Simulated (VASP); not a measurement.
# Vibrations of GaS: a test of the settings, part 3 of 3

How far do the zone-centre frequencies of GaS depend on the numerical settings? The starting structure is a measured crystal structure from the Crystallography Open Database.

VASP 6.6.1.

Results so far: reference B1g (2) 340.1 cm⁻¹.

## Step 3: Modes with a 4×4×1 mesh (continued)

Level of this step: LDA; plane waves and PAW (Ga_d, S) (VASP).

From OUTCAR (step 3):

```text
  Total        0.7810889      0.7810889      0.1193110      0.0000000      0.0000000      0.0000000
  in kB        7.6076773      7.6076773      1.1620690      0.0000000      0.0000000      0.0000000
  external PRESSURE =       5.4591412 kB  Pullay stress =       0.0000000 kB

 POSITION                                       TOTAL-FORCE (eV/Angst)
 -----------------------------------------------------------------------------------
      1.76727      1.02033     12.60859        -0.000000      0.000000      0.011965
     -0.00000      2.04067      5.00649         0.000000      0.000000     -0.120750
      1.76727      1.02033     10.19771        -0.000000      0.000000     -0.007459
     -0.00000      2.04067      2.59561         0.000000     -0.000000     -0.010496
      1.76727      1.02033      6.07225        -0.000000      0.000000      0.117235
     -0.00000      2.04067     13.68935         0.000000      0.000000     -0.023476
      1.76727      1.02033      1.51485        -0.000000      0.000000      0.017577
     -0.00000      2.04067      9.11695         0.000000     -0.000000      0.015405
 -----------------------------------------------------------------------------------
    total drift:                                0.000000     -0.000000     -0.000194

  FREE ENERGIE OF THE ION-ELECTRON SYSTEM (eV)
  ---------------------------------------------------
  free  energy   TOTEN  =       -38.1193513546 eV

  energy  without entropy=      -38.1193513546  energy(sigma->0) =      -38.11935135

[... 1 part as in an earlier step ...]

[... 2 further parts left out ...]
[key lines of the parts left out:]
E-fermi :   4.4930
```

The last energy, forces and stress in OUTCAR belong to the last displaced cell, not to that of POSCAR.

With a 4×4×1 mesh the compared modes are at the top B1g (2) 339.1, A2u 323.2 cm⁻¹, at the bottom B1g (1) 40.5, E2g 24.4 cm⁻¹, with 4 more of the listed ones between; the largest shift among the levels compared is -2.1 cm⁻¹, in B1g (1), from the reference.

## Step 4: Modes with a cutoff of 280 eV

Against step 2 the input has ENCUT = 280.

INCAR

```
SYSTEM = GaS
PREC = Accurate
ENCUT = 280
EDIFF = 1E-08
NELM = 100
ISMEAR = 0
SIGMA = 0.03
LREAL = .FALSE.
ALGO = Normal
GGA = CA
NBANDS = 47
LORBIT = 11
LWAVE = .FALSE.
LCHARG = .FALSE.
KPAR = 8
IBRION = 6
NFREE = 2
POTIM = 0.015
NSW = 1
ISIF = 2
```

POSCAR

```
GaS
1.0
    3.5345358890      0.0000000000      0.0000000000
   -1.7672679445      3.0609978704      0.0000000000
    0.0000000000      0.0000000000     15.2041994522
Ga S
4 4
Direct
    0.6666666667      0.3333333333      0.8292834531
    0.3333333333      0.6666666667      0.3292834531
    0.6666666667      0.3333333333      0.6707165469
    0.3333333333      0.6666666667      0.1707165469
    0.6666666667      0.3333333333      0.4003660823
    0.3333333333      0.6666666667      0.9003660823
    0.6666666667      0.3333333333      0.0996339177
    0.3333333333      0.6666666667      0.5996339177
```

KPOINTS

```
Automatic mesh
0
Gamma
9 9 2
0 0 0
```

The projector-augmented-wave data sets are Ga_d and S (LDA family, release 64).

Run with:

```bash
mpirun -np 8 vasp_std
```

The log of the run:

```text
[banner, memory and clock lines left out]
running    8 mpi-ranks, on    1 nodes
[...]
[... a notice as in an earlier step ...]

 LDA part: xc-table for (Slater(with rela. corr.)+CA(PZ))
 , standard interpolation
 POSCAR, INCAR and KPOINTS ok, starting setup
[...]
entering main loop
       N       E                     dE             d eps       ncg     rms          rms(c)
DAV:   1     0.591965373377E+03    0.59197E+03   -0.24876E+04  2409   0.168E+03
DAV:   2     0.554413530853E+02   -0.53652E+03   -0.51633E+03  2445   0.468E+02
DAV:   3    -0.335526728739E+02   -0.88994E+02   -0.86220E+02  2656   0.147E+02
DAV:   4    -0.392922826262E+02   -0.57396E+01   -0.56966E+01  2948   0.400E+01
[...]
DAV:  15    -0.383352698141E+02    0.16777E-06   -0.20927E-06  3109   0.792E-03    0.373E-03
DAV:  16    -0.383352697834E+02    0.30752E-07   -0.45651E-07  2722   0.406E-03    0.138E-03
DAV:  17    -0.383352697736E+02    0.97752E-08   -0.52716E-08  2449   0.196E-03
   1 F= -.38335270E+02 E0= -.38335270E+02  d E =-.884811E-14
[... from here on, the cycles between the ionic steps are left out ...]
   2 F= -.38334453E+02 E0= -.38334453E+02  d E =-.933576E-14
   3 F= -.38334453E+02 E0= -.38334453E+02  d E =-.912614E-14
   4 F= -.38333385E+02 E0= -.38333385E+02  d E =-.406088E-12
   5 F= -.38333637E+02 E0= -.38333637E+02  d E =-.689969E-15
   6 F= -.38334444E+02 E0= -.38334444E+02  d E =-.918311E-14
   7 F= -.38334444E+02 E0= -.38334444E+02  d E =-.931449E-14
   8 F= -.38334259E+02 E0= -.38334259E+02  d E =-.773885E-14
   9 F= -.38334197E+02 E0= -.38334197E+02  d E =-.507196E-13
 Finite differences progress:
  Degree of freedom:   4/  4
  Displacement:        2/  2
  Total:               8/  8
```

It took 2.2 min on 8 MPI ranks of Intel Xeon Platinum 8259CL at 2.50GHz (Skylake/Cascade Lake), shared host; peak memory 3.5 GiB; 18 min of CPU time.

OUTCAR, selected parts (step 4):

```text
  Total       -0.6839210     -0.6839210     -0.7445329     -0.0000000     -0.0000000      0.0000000
  in kB       -6.6612779     -6.6612779     -7.2516274     -0.0000000     -0.0000000      0.0000000
  external PRESSURE =      -6.8580610 kB  Pullay stress =       0.0000000 kB

 POSITION                                       TOTAL-FORCE (eV/Angst)
 -----------------------------------------------------------------------------------
      1.76727      1.02033     12.60859        -0.000000      0.000000     -0.007401
     -0.00000      2.04067      5.00649        -0.000000     -0.000000     -0.140220
      1.76727      1.02033     10.19771         0.000000     -0.000000      0.011931
     -0.00000      2.04067      2.59561         0.000000      0.000000      0.008952
      1.76727      1.02033      6.07225         0.000000      0.000000      0.141002
     -0.00000      2.04067     13.68935         0.000000      0.000000     -0.000959
      1.76727      1.02033      1.51485         0.000000      0.000000     -0.005499
     -0.00000      2.04067      9.11695         0.000000      0.000000     -0.007806
 -----------------------------------------------------------------------------------
    total drift:                               -0.000000     -0.000000      0.000338

  FREE ENERGIE OF THE ION-ELECTRON SYSTEM (eV)
  ---------------------------------------------------
  free  energy   TOTEN  =       -38.3341966026 eV

  energy  without entropy=      -38.3341966026  energy(sigma->0) =      -38.33419660

[... 1 part as in an earlier step ...]

[... 2 further parts left out ...]
[key lines of the parts left out:]
E-fermi :   4.4147
```

With a cutoff of 280 eV the compared modes are at the top B1g (2) 340.0, A2u 323.4 cm⁻¹, at the bottom B1g (1) 43.0, E2g 22.0 cm⁻¹, with 4 more of the listed ones between; the largest shift among the levels compared is -2.3 cm⁻¹, in E2g, from the reference.

## Step 5: The runs compared

```
               run  B1g (2)    A2u    A1g    B2u   E1g   E2u  B1g (1)   E2g  core minutes
         reference    340.1  323.4  188.5  181.5  72.6  69.8     42.6  24.3          51.3
      a 4×4×1 mesh    339.1  323.2  189.1  180.9  72.6  70.4     40.5  24.4          5.87
a cutoff of 280 eV    340.0  323.4  188.9  182.0  72.0  69.3     43.0  22.0          17.9
```

Modes are in cm⁻¹, degenerate ones as one, matched between runs by symmetry and order. A number in brackets counts the listed modes of one symmetry from the lowest. The symmetry labels come from an automatic analysis and can be wrong where levels nearly coincide. Levels within 1 cm⁻¹ of another in the first run are left out, since their labels are uncertain. Core minutes are wall time times ranks of the run shown, on a shared host.

## Step 6: Summary of results

* B1g (2), reference: 340.1 cm⁻¹
* E2g, reference: 24.3 cm⁻¹
* B1g (2), a 4×4×1 mesh: 339.1 cm⁻¹
* E2g, a 4×4×1 mesh: 24.4 cm⁻¹
* B1g (2), a cutoff of 280 eV: 340.0 cm⁻¹
* E2g, a cutoff of 280 eV: 22.0 cm⁻¹

The largest change comes with a cutoff of 280 eV: -2.3 cm⁻¹ in E2g. No finer setting was run, so this doesn't show that the reference is converged. The frequencies are harmonic, and the splitting of polar modes by their long-range field is left out. Further runs on this material are not shown.

[Lines on the potential files, build, host, timing and source positions are cut from VASP's logs without a mark.]

[Logs are printed without paths, hosts, clocks, repeated set-up lines and the standing remarks that a program may print on its own settings, such as how far it seeks lower states.]

[Hosts, paths, dates, database ids (printed as entryN), source tags and the programs' standing remarks are cut or masked in the printed files.]
